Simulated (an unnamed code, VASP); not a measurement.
# SiC (Moissanite) in two plane-wave programs, part 2 of 2

One calculation is typed for both programs; each brings its own data sets. How far apart do they land? The cell is taken from a series of runs on this material, whose earlier steps may have relaxed, scaled, displaced or heated it; both programs get it as it stands.

VASP 6.6.1 and the unnamed code.

So far: Set-up; VASP: dielectric response, PBEsol, pair 1.

## Step 3: unnamed code: dielectric response, PBEsol, pair 1

Level of this step: the unnamed code beside VASP: Kohn-Sham DFT, plane waves, PBEsol (unnamed code).

The unnamed code runs on its default PAW (the set named soft_2) files.

The same cell, functional and mesh now go to the unnamed code, which takes its cutoff from its data sets.

input.yaml reads:

```yaml
crystal:
  lattice:
    - [3.0790798945, 0.0, 0.0]
    - [-1.5395399473, 2.6665614089, 0.0]
    - [0.0, 0.0, 15.1052693433]
  atoms:
    - { symbol: Si, position: [0.0, 0.0, -0.0002722958] }
    - { symbol: Si, position: [0.0, 0.0, 0.4997277042] }
    - { symbol: Si, position: [0.3333333333, 0.6666666667, 0.1665140394] }
    - { symbol: Si, position: [0.6666666667, 0.3333333333, 0.6665140394] }
    - { symbol: Si, position: [0.6666666667, 0.3333333333, 0.3330087302] }
    - { symbol: Si, position: [0.3333333333, 0.6666666667, 0.8330087302] }
    - { symbol: C, position: [0.3333333333, 0.6666666667, 0.0415010119] }
    - { symbol: C, position: [0.6666666667, 0.3333333333, 0.5415010119] }
    - { symbol: C, position: [0.6666666667, 0.3333333333, 0.2079919019] }
    - { symbol: C, position: [0.3333333333, 0.6666666667, 0.7079919019] }
    - { symbol: C, position: [0.0, 0.0, 0.3743566124] }
    - { symbol: C, position: [0.0, 0.0, 0.8743566124] }
kpoints:
  mp_grid: { grid: [7, 7, 2] }
scf:
  occupations: { method: fixed }
hamiltonian:
  xc: pbesol
  pseudopotentials: { kind: paw }
dielectric: {}
```

Launch:

```sh
$ dft run input.yaml --threads 8 --pin off --max-ram 16384MiB --backend cpu --events-out ev --progress --plain --runs-dir out
```

Numbers of over 12 decimals in the logs are rounded to 6 here.

Log:

```text
Engine: dft, aarch64-unknown-linux-gnu
Pseudopotentials: kind: paw
Pseudopotential: Si, paw, valence charge 4, recommended cutoff 420 eV (normal), Si.paw
Pseudopotential: C, paw, valence charge 4, recommended cutoff 420 eV (normal), C.paw
Functional definition: PBEsol
  exchange = pbesol_x
  correlation = pbesol_c
Crystal: 12 atoms, lattice volume = 124.023 Å³
Basis set: ecut = 420 eV, 2415 PW (Γ), exchange–correlation on 48×48×216 points (8 copies of the dense FFT grid, shifted against one another)
Bands: 36, of which v1, the nominal top of the filled ones, is band 24 counted from 1 (23 counted from 0)
Symmetry: 12 space group operations
k-points: 32 of 98 (irreducible under 2 space group operations, time reversal used)
Non-local potential: Si, projectors of the file, l = 0: 2, l = 1: 2, l = 2: 2
Non-local potential: C, projectors of the file, l = 0: 2, l = 1: 2, l = 2: 1
PAW form: soft (Blöchl's): semilocal exchange-correlation on the pseudo side does not see the compensation charge
PAW frozen core: Si, regenerated for the run's functional, and the local potential with it (the file was generated under x = pbe(κ = 0.804, μ = 0.219515), c = pbe(β = 0.066725))
PAW frozen core: C, regenerated for the run's functional, and the local potential with it (the file was generated under x = pbe(κ = 0.804, μ = 0.219515), c = pbe(β = 0.066725))
PAW one-centre angular grid: Si, 110 points (default); XC on 64 Gauss nodes
PAW one-centre angular grid: C, 110 points (default); XC on 64 Gauss nodes
Initial density: superposition of atomic densities (neutral atoms: chi_scale 0, normalization atom), corrected by the library's trained network
Initial wavefunctions: pseudopotential atomic-orbital guess
Functional: x = pbesol(κ = 0.804, μ = 0.123457), c = pbesol(β = 0.046)
SCF iter   1: F=—  HF=-5212.271190 eV  |F-HF|=—  |Δ(HF+E_count)|=         —  Δρ=8.38e-3  dr2=1.05e-1  ethr=1.77e-3  ⟨swp⟩=4.8  Hψ=4736  notcnv=0  defer=311
preconditioner: auto → none  [insulator: Δε(μ)=1.960 eV  Ē_g=11.867 eV  n_scr=10 (ndim 8)  ℏωp=23.1 eV  f_vac=0.000  ε∞_Penn≈4.8]
SCF iter   2: F=—  HF=-5212.241642 eV  |F-HF|=—  |Δ(HF+E_count)|=   2.95e-2  Δρ=2.36e-3  dr2=5.66e-3  ethr=2.20e-4  ⟨swp⟩=2.0  Hψ=2036  notcnv=0  defer=320
SCF iter   3: F=—  HF=-5212.240239 eV  |F-HF|=—  |Δ(HF+E_count)|=   1.40e-3  Δρ=7.70e-4  dr2=5.99e-4  ethr=1.18e-5  ⟨swp⟩=2.0  Hψ=1776  notcnv=0  defer=320
SCF iter   4: F=—  HF=-5212.240395 eV  |F-HF|=—  |Δ(HF+E_count)|=   1.55e-4  Δρ=4.07e-4  dr2=8.10e-4  ethr=1.25e-6  ⟨swp⟩=2.2  Hψ=1624  notcnv=0  defer=320
SCF iter   5: F=—  HF=-5212.240222 eV  |F-HF|=—  |Δ(HF+E_count)|=   1.73e-4  Δρ=9.86e-5  dr2=4.87e-6  ethr=1.25e-6  ⟨swp⟩=2.0  Hψ=1394  notcnv=0  defer=308
SCF iter   6: F=—  HF=-5212.240228 eV  |F-HF|=—  |Δ(HF+E_count)|=   5.60e-6  Δρ=1.85e-5  dr2=4.42e-7  ethr=1.01e-8  ⟨swp⟩=2.1  Hψ=1650  notcnv=0  defer=216
SCF iter   7: F=—  HF=-5212.240227 eV  |F-HF|=—  |Δ(HF+E_count)|=   7.67e-7  Δρ=8.76e-6  dr2=1.41e-7  ethr=9.22e-10  ⟨swp⟩=2.2  Hψ=1654  notcnv=0  defer=210
SCF iter   8: F=—  HF=-5212.240227 eV  |F-HF|=—  |Δ(HF+E_count)|=   2.79e-8  Δρ=5.17e-6  dr2=1.73e-8  ethr=2.95e-10  ⟨swp⟩=2.0  Hψ=1368  notcnv=0  defer=210
SCF iter   9: F=—  HF=-5212.240227 eV  |F-HF|=—  |Δ(HF+E_count)|=   3.59e-9  Δρ=1.60e-6  dr2=6.55e-9  ethr=3.59e-11  ⟨swp⟩=2.1  Hψ=1524  notcnv=0  defer=210
SCF iter  10: F=-5212.240227 eV  HF=-5212.240227 eV  |F-HF|=4.00e-11  |Δ(HF+E_count)|=   1.61e-9  Δρ=1.89e-7  dr2=7.37e-11  ethr=1.00e-12  ⟨swp⟩=10.7  Hψ=6498  notcnv=0
SCF 1 converged in 10 iterations: F = -5212.240227 eV  dr2 = 7.37e-11
  greatest PAW one-centre occupation: 0.643 electrons in one spin orbital (limit 2), on the C atom at site 11 (counted from 0), in its partial waves of l = 0
NSCF: frozen V_eff on 6 k-points
DFPT response loops at Γ: preconditioner auto → Resta (q_TF=auto, 2.329 Å⁻¹)  ε∞=5.4 (no band partly filled); β = 1.00, the filter's whole step (`scf.mixing.beta` (0.50) is not read by the response loops at its default; to damp them type it under 1.00, their step now; it binds the ground state too); Broyden in place of MSR1
── the response to a field inside a basis, on 16×16×4 k-points: an SCF that follows is theirs, and a resumed run solves both again ──
Bands: 25, of which v1, the nominal top of the filled ones, is band 24 counted from 1 (23 counted from 0)
k-points: 144 of 1024 (irreducible under 4 space group operations, time reversal used)
Initial density: handed on by an earlier stage of this run
Initial wavefunctions: pseudopotential atomic-orbital guess (no wavefunctions were taken with the density)
Eigensolver: Dense (144 Hₖ)
SCF iter   1: F=—  HF=-5212.107336 eV  |F-HF|=—  |Δ(HF+E_count)|=         —  Δρ=3.68e-4  dr2=7.31e-5  ethr=1.00e-1
preconditioner: auto → none  [insulator: Δε(μ)=1.957 eV  Ē_g=9.496 eV  n_scr=10 (ndim 8)  ℏωp=23.1 eV  f_vac=0.000  ε∞_Penn≈6.9]
SCF iter   2: F=—  HF=-5212.107336 eV  |F-HF|=—  |Δ(HF+E_count)|=   1.85e-7  Δρ=1.84e-4  dr2=1.38e-5  ethr=1.52e-7
SCF iter   3: F=—  HF=-5212.107341 eV  |F-HF|=—  |Δ(HF+E_count)|=   4.40e-6  Δρ=5.62e-5  dr2=4.66e-6  ethr=2.87e-8
SCF iter   4: F=—  HF=-5212.107341 eV  |F-HF|=—  |Δ(HF+E_count)|=   2.17e-7  Δρ=1.88e-5  dr2=1.84e-6  ethr=9.71e-9
SCF iter   5: F=-5212.107340 eV  HF=-5212.107340 eV  |F-HF|=4.88e-10  |Δ(HF+E_count)|=   3.90e-7  Δρ=4.71e-6  dr2=2.10e-8  ethr=3.84e-9
SCF 1 converged in 5 iterations: F = -5212.107340 eV  dr2 = 2.10e-8
  greatest PAW one-centre occupation: 0.644 electrons in one spin orbital (limit 2), on the C atom at site 11 (counted from 0), in its partial waves of l = 0
DFPT response loops at Γ: preconditioner auto → Resta (q_TF=auto, 2.329 Å⁻¹)  ε∞=5.5 (no band partly filled); β = 1.00, the filter's whole step (`scf.mixing.beta` (0.50) is not read by the response loops at its default; to damp them type it under 1.00, their step now; it binds the ground state too); Broyden in place of MSR1
SCF converged after 10 iterations
Free energy (F): -5212.240227 eV
Harris-Foulkes:  -5212.240227 eV  (|F-HF|=4.00e-11)
Internal energy: -5212.240227 eV  (E = F + TS)
E sigma→0 (E₀):  -5212.240227 eV
Fermi energy:    9.476955 eV
--- Per-component energies (eV) ---
  E_band       = 168.920437
  E_kinetic    = 811.903832
  E_local      = -624.009439  (includes V_loc(G=0)·N_el)
  E_nonlocal   = 311.889287
  E_hartree    = 190.001856
  E_xc         = -627.821766
  E_vxc        = -655.023877  (∫ρ·V_xc dr)
  E_paw        = -3566.055545  (= ΣΔE_a)
  E_vpaw       = -55.843178  (= ΣTr[D̂ρ^β])
  E_aug_tail   = 0.000078  (compensation charges beyond the density's cutoff)
  E_ewald      = -1708.464496
  E_core_change = 0.315967  (= ΣΔE_core)
  E_smearing   = -0.000000  (= −TS)
  E_closure    = 0.000000  (closes the sum)
  Σ components = -5212.240227   (vs F -5212.240227, Δ=0.00e0)
--- Band table (eV; the first three rows and the last of 32) ---
  k-point 0: bands = [... 20 lower, 9.1729, 9.4447, 9.4770, 9.4770, 14.5935, 14.7617, 15.1733, 15.6832, ... 8 higher]
  k-point 1: bands = [... 20 lower, 9.3804, 9.3804, 9.3804, 9.3804, 14.6596, 14.6596, 15.4040, 15.4040, ... 8 higher]
  k-point 2: bands = [... 20 lower, 8.8080, 8.8523, 9.2191, 9.3110, 14.4200, 14.8131, 14.8395, 15.5185, ... 8 higher]
  k-point 31: bands = [... 20 lower, 7.1758, 7.1758, 8.1447, 8.1447, 13.0086, 13.0086, 14.1459, 14.1459, ... 8 higher]
--- Dielectric response (ions clamped): 3 representative field directions + reference, inside a basis on a mesh of 1024 k-points (Σ response iterations 9) ---
  ε∞ (high-frequency dielectric tensor):
        7.096905     0.000000    -0.000000
        0.000000     7.096905     0.000000
       -0.000000     0.000000     7.355393
  Born effective charges Z* (e; rows j = field, columns β = displacement):
    site 0:
         2.68755    0.00000   -0.00000
        -0.00000    2.68755    0.00000
         0.00000   -0.00000    2.61238
    site 1:
         2.68755    0.00000   -0.00000
        -0.00000    2.68755    0.00000
        -0.00000    0.00000    2.61238
    site 2:
         2.72377    0.00000    0.00000
         0.00000    2.72377    0.00000
         0.00000    0.00000    2.80371
    site 3:
         2.72377    0.00000    0.00000
        -0.00000    2.72377   -0.00000
         0.00000   -0.00000    2.80371
    site 4:
         2.70035    0.00000   -0.00000
        -0.00000    2.70035   -0.00000
        -0.00000    0.00000    2.88851
    site 5:
         2.70035    0.00000   -0.00000
        -0.00000    2.70035    0.00000
        -0.00000   -0.00000    2.88851
    site 6:
        -2.68588    0.00000   -0.00000
         0.00000   -2.68588   -0.00000
         0.00000    0.00000   -2.82512
    site 7:
[...]
site 8:
[...]
site 9:
[...]
0.00000   -2.70584    0.00000
         0.00000   -0.00000   -2.76907
    site 10:
        -2.71996   -0.00000   -0.00000
        -0.00000   -2.71996    0.00000
         0.00000   -0.00000   -2.71041
    site 11:
        -2.71996   -0.00000    0.00000
        -0.00000   -2.71996   -0.00000
         0.00000    0.00000   -2.71041
  Z* charge neutrality: 1.225e-2 e pre-enforcement
  solved inside a basis spanned on kpoints, on 16×16×4 k-points, its susceptibility summed on 18×18×4: ε∞ is read to err by 4.1e-2, Z* by 1.4e-2 e (field_mesh: kpoints solves on kpoints); Z* is corrected for what the basis lacks
```

Elapsed: 44 s, on 8 threads of Arm Neoverse V2, shared host; peak memory 1.9 GiB.

The column dr2 measures how far the density is from self-consistency, as an energy; F and HF (Harris–Foulkes) agree once it is small.

## Step 4: Side by side

Known differences besides the potentials themselves: fixed occupations in the unnamed code, narrow Gaussian smearing in VASP; VASP's response is taken on the typed mesh, the unnamed code refines its own for the field response alone; the cutoff is 420 eV in the unnamed code and 520 eV in VASP; the unnamed code makes its cores anew for this functional, VASP keeps those of its PBE data sets. Total energies have different zeros and are not compared.

The two programs side by side:

| quantity | unnamed code | VASP | difference |
| --- | --- | --- | --- |
| ε∞ xx | 7.10 | 7.34 | -3.35 % |
| ε∞ yy | 7.10 | 7.34 | -3.35 % |
| ε∞ zz | 7.36 | 7.36 | -0.03 % |

## Step 5: VASP: dielectric response, PBEsol, pair 2

The response to a field tests empty states and converges slowly with the mesh. The cell compared in this pair holds 124.34 Å³, against 124.02 Å³ for the pair before.

INCAR reads:

```
SYSTEM = SiC
PREC = Accurate
ENCUT = 520
EDIFF = 1E-08
NELM = 120
ISMEAR = 0
SIGMA = 0.01
LREAL = .FALSE.
ALGO = Normal
GGA = PS
NBANDS = 36
LORBIT = 11
LWAVE = .FALSE.
LCHARG = .FALSE.
ISIF = 2
LEPSILON = .TRUE.
LASPH = .TRUE.
GGA_COMPAT = .FALSE.
EFERMI = MIDGAP
KPAR = 2
```

POSCAR reads:

```
SiC
1.0
    3.0810000000      0.0000000000      0.0000000000
   -1.5405000000      2.6682242691      0.0000000000
    0.0000000000      0.0000000000     15.1248000000
Si C
6 6
Direct
    0.0000000000      0.0000000000      0.0000000000
    0.0000000000      0.0000000000      0.5000000000
    0.3333333333      0.6666666667      0.1664000000
    0.6666666667      0.3333333333      0.6664000000
    0.6666666667      0.3333333333      0.3329000000
    0.3333333333      0.6666666667      0.8329000000
    0.3333333333      0.6666666667      0.0412000000
    0.6666666667      0.3333333333      0.5412000000
    0.6666666667      0.3333333333      0.2080000000
    0.3333333333      0.6666666667      0.7080000000
    0.0000000000      0.0000000000      0.3746000000
    0.0000000000      0.0000000000      0.8746000000
```

KPOINTS reads:

```
Automatic mesh
0
Gamma
7 7 2
0 0 0
```

The projector-augmented-wave data sets are Si and C (PBE family, release 64).

Launch:

```sh
$ mpirun -np 2 vasp_std
```

Log:

```text
[banner, memory and clock lines left out]
running    2 mpi-ranks, on    1 nodes
[...]
[... a notice as in an earlier step ...]

 LDA part: xc-table for (Slater+PW92), standard interpolation
 POSCAR, INCAR and KPOINTS ok, starting setup
[...]
entering main loop
       N       E                     dE             d eps       ncg     rms          rms(c)
DAV:   1     0.122106232632E+03    0.12211E+03   -0.21674E+04  1152   0.119E+03
DAV:   2    -0.942454441289E+02   -0.21635E+03   -0.20352E+03  1548   0.211E+02
DAV:   3    -0.106076219832E+03   -0.11831E+02   -0.11745E+02  1524   0.466E+01
DAV:   4    -0.106250726285E+03   -0.17451E+00   -0.17414E+00  1472   0.649E+00
[...]
DAV:  16    -0.954920520326E+02   -0.45631E-07   -0.24326E-09   868   0.243E-04    0.400E-04
DAV:  17    -0.954920520100E+02    0.22605E-07   -0.26629E-09   884   0.221E-04    0.531E-05
DAV:  18    -0.954920520120E+02   -0.20418E-08   -0.33246E-10   864   0.102E-04
   1 F= -.95492052E+02 E0= -.95492052E+02  d E =0.000000E+00
[...]
RMM:  11    -0.231536907416E+01    0.18670E-06    0.21096E-07  3693   0.814E-04    0.169E-05
RMM:  12    -0.231536913809E+01   -0.63929E-07   -0.52437E-06  3012   0.792E-04    0.617E-06
 change of polarisation eV/A/(eV/A) component  2 :    -1.066     4.363     0.000
 dielectric tensor                  component  2 :    -1.552     7.349     0.000
 Linear response to external field, progress :
  Direction:   3
       N       E                     dE             d eps       ncg     rms          rms(c)
RMM:   1    -0.221685225298E+01   -0.22169E+01   -0.91692E+00  2282   0.419E+00
RMM:   2    -0.228828370380E+01   -0.71431E-01   -0.28530E-02  1971   0.633E-01    0.214E+00
RMM:   3    -0.223736525576E+01    0.50918E-01   -0.46393E-02  1987   0.783E-01    0.126E+00
RMM:   4    -0.231133869581E+01   -0.73973E-01   -0.61708E-02  2038   0.908E-01    0.180E-01
[...]
RMM:  10    -0.232171420422E+01   -0.55640E-05   -0.16532E-06  2135   0.745E-04    0.462E-05
RMM:  11    -0.232171389639E+01    0.30782E-06   -0.21840E-07  1925   0.672E-04    0.168E-05
RMM:  12    -0.232171397978E+01   -0.83383E-07   -0.12997E-06  1553   0.642E-04    0.550E-06
 change of polarisation eV/A/(eV/A) component  3 :    -0.000    -0.000     4.378
 dielectric tensor                  component  3 :    -0.000    -0.000     7.371
 Born effective charges drift removed
```

From OUTCAR (step 5):

```text
  Total       -0.0578128     -0.0578128     -0.3691456      0.0000000      0.0000000     -0.0000000
  in kB       -0.7449562     -0.7449562     -4.7566869      0.0000000      0.0000000     -0.0000000
  external PRESSURE =      -2.0821998 kB  Pullay stress =       0.0000000 kB

 POSITION                                       TOTAL-FORCE (eV/Angst)
 -----------------------------------------------------------------------------------
      0.00000      0.00000      0.00000        -0.000000      0.000000     -0.159607
      0.00000      0.00000      7.56240         0.000000     -0.000000     -0.159607
     -0.00000      1.77882      2.51677        -0.000000      0.000000      0.000871
      1.54050      0.88941     10.07917         0.000000     -0.000000      0.000871
      1.54050      0.88941      5.03505        -0.000000      0.000000      0.102394
     -0.00000      1.77882     12.59745        -0.000000     -0.000000      0.102394
     -0.00000      1.77882      0.62314        -0.000000     -0.000000      0.172334
      1.54050      0.88941      8.18554         0.000000     -0.000000      0.172334
      1.54050      0.88941      3.14596        -0.000000     -0.000000     -0.042878
     -0.00000      1.77882     10.70836         0.000000     -0.000000     -0.042878
      0.00000      0.00000      5.66575         0.000000      0.000000     -0.073114
      0.00000      0.00000     13.22815        -0.000000     -0.000000     -0.073114
 -----------------------------------------------------------------------------------
    total drift:                               -0.000000     -0.000000      0.000109

 MACROSCOPIC STATIC DIELECTRIC TENSOR (including local field effects in DFT)
 ------------------------------------------------------
           7.348930     0.000000     0.000000
           0.000000     7.348930    -0.000000
           0.000000     0.000000     7.370916
 ------------------------------------------------------

[... 1 part as in an earlier step ...]

[... 1 further part left out ...]
```

## Step 6: unnamed code: dielectric response, PBEsol, pair 2

The same cell, functional and mesh now go to the unnamed code, which takes its cutoff from its data sets.

The cell is taken from a series of runs on this material, whose earlier steps may have relaxed, scaled, displaced or heated it; both programs get it as it stands.

input.yaml reads:

```yaml
crystal:
  lattice:
    - [3.081, 0.0, 0.0]
    - [-1.5405, 2.6682242691, 0.0]
    - [0.0, 0.0, 15.1248]
  atoms:
    - { symbol: Si, position: [0.0, 0.0, 0.0] }
    - { symbol: Si, position: [0.0, 0.0, 0.5] }
    - { symbol: Si, position: [0.3333333333, 0.6666666667, 0.1664] }
    - { symbol: Si, position: [0.6666666667, 0.3333333333, 0.6664] }
    - { symbol: Si, position: [0.6666666667, 0.3333333333, 0.3329] }
    - { symbol: Si, position: [0.3333333333, 0.6666666667, 0.8329] }
    - { symbol: C, position: [0.3333333333, 0.6666666667, 0.0412] }
    - { symbol: C, position: [0.6666666667, 0.3333333333, 0.5412] }
    - { symbol: C, position: [0.6666666667, 0.3333333333, 0.208] }
    - { symbol: C, position: [0.3333333333, 0.6666666667, 0.708] }
    - { symbol: C, position: [0.0, 0.0, 0.3746] }
    - { symbol: C, position: [0.0, 0.0, 0.8746] }
kpoints:
  mp_grid: { grid: [7, 7, 2] }
scf:
  occupations: { method: fixed }
hamiltonian:
  xc: pbesol
  pseudopotentials: { kind: paw }
dielectric: {}
```

Launch:

```sh
$ dft run input.yaml --threads 8 --pin off --max-ram 16384MiB --backend cpu --events-out ev --progress --plain --runs-dir out
```

Log:

```text
[...]
Crystal: 12 atoms, lattice volume = 124.338 Å³
Basis set: ecut = 420 eV, 2415 PW (Γ), exchange–correlation on 48×48×216 points (8 copies of the dense FFT grid, shifted against one another)
Bands: 36, of which v1, the nominal top of the filled ones, is band 24 counted from 1 (23 counted from 0)
Symmetry: 12 space group operations
k-points: 32 of 98 (irreducible under 2 space group operations, time reversal used)
[...]
site 3:
[...]
site 4:
[...]
site 5:
[...]
site 6:
[...]
site 7:
[...]
site 8:
[...]
site 9:
[...]
site 10:
[...]
-0.00000   -0.00000   -2.70868
    site 11:
        -2.71581    0.00000   -0.00000
        -0.00000   -2.71581   -0.00000
        -0.00000    0.00000   -2.70868
  Z* charge neutrality: 2.356e-2 e pre-enforcement
[...]
[key lines of the parts left out:]
SCF converged after 10 iterations
Free energy (F): -5212.237758 eV
Fermi energy:    9.448725 eV
```

It took 22 s on 8 threads of Arm Neoverse V2, shared host; peak memory 0.9 GiB.

## Step 7: Comparison

Both answers:

| quantity | unnamed code | VASP | difference |
| --- | --- | --- | --- |
| ε∞ xx | 7.10 | 7.35 | -3.40 % |
| ε∞ yy | 7.10 | 7.35 | -3.40 % |
| ε∞ zz | 7.37 | 7.37 | -0.03 % |

## Step 8: Results

| Quantity | Value |
| --- | --- |
| difference in ε∞ xx (dielectric response, PBEsol, pair 1) | -3.3 % |
| difference in ε∞ xx (dielectric response, PBEsol, pair 2) | -3.4 % |

**Reading.** The difference in ε∞ xx is -3.4 % (dielectric response, PBEsol, pair 2), within the 5 % picked in this series as the mark of a large difference. Such differences can come from data sets, numerical settings and the points named under the comparisons, not from the functional's error against experiment.

[Lines on the potential files, build, host, timing and source positions are cut from VASP's logs without a mark.]

[Logs are printed without paths, hosts, clocks, repeated set-up lines and the standing remarks that a program may print on its own settings, such as how far it seeks lower states.]

[Hosts, paths, dates, database ids (printed as entryN), source tags and the programs' standing remarks are cut or masked in the printed files.]

[VASP runs that did not converge can be left out without a line of their own.]
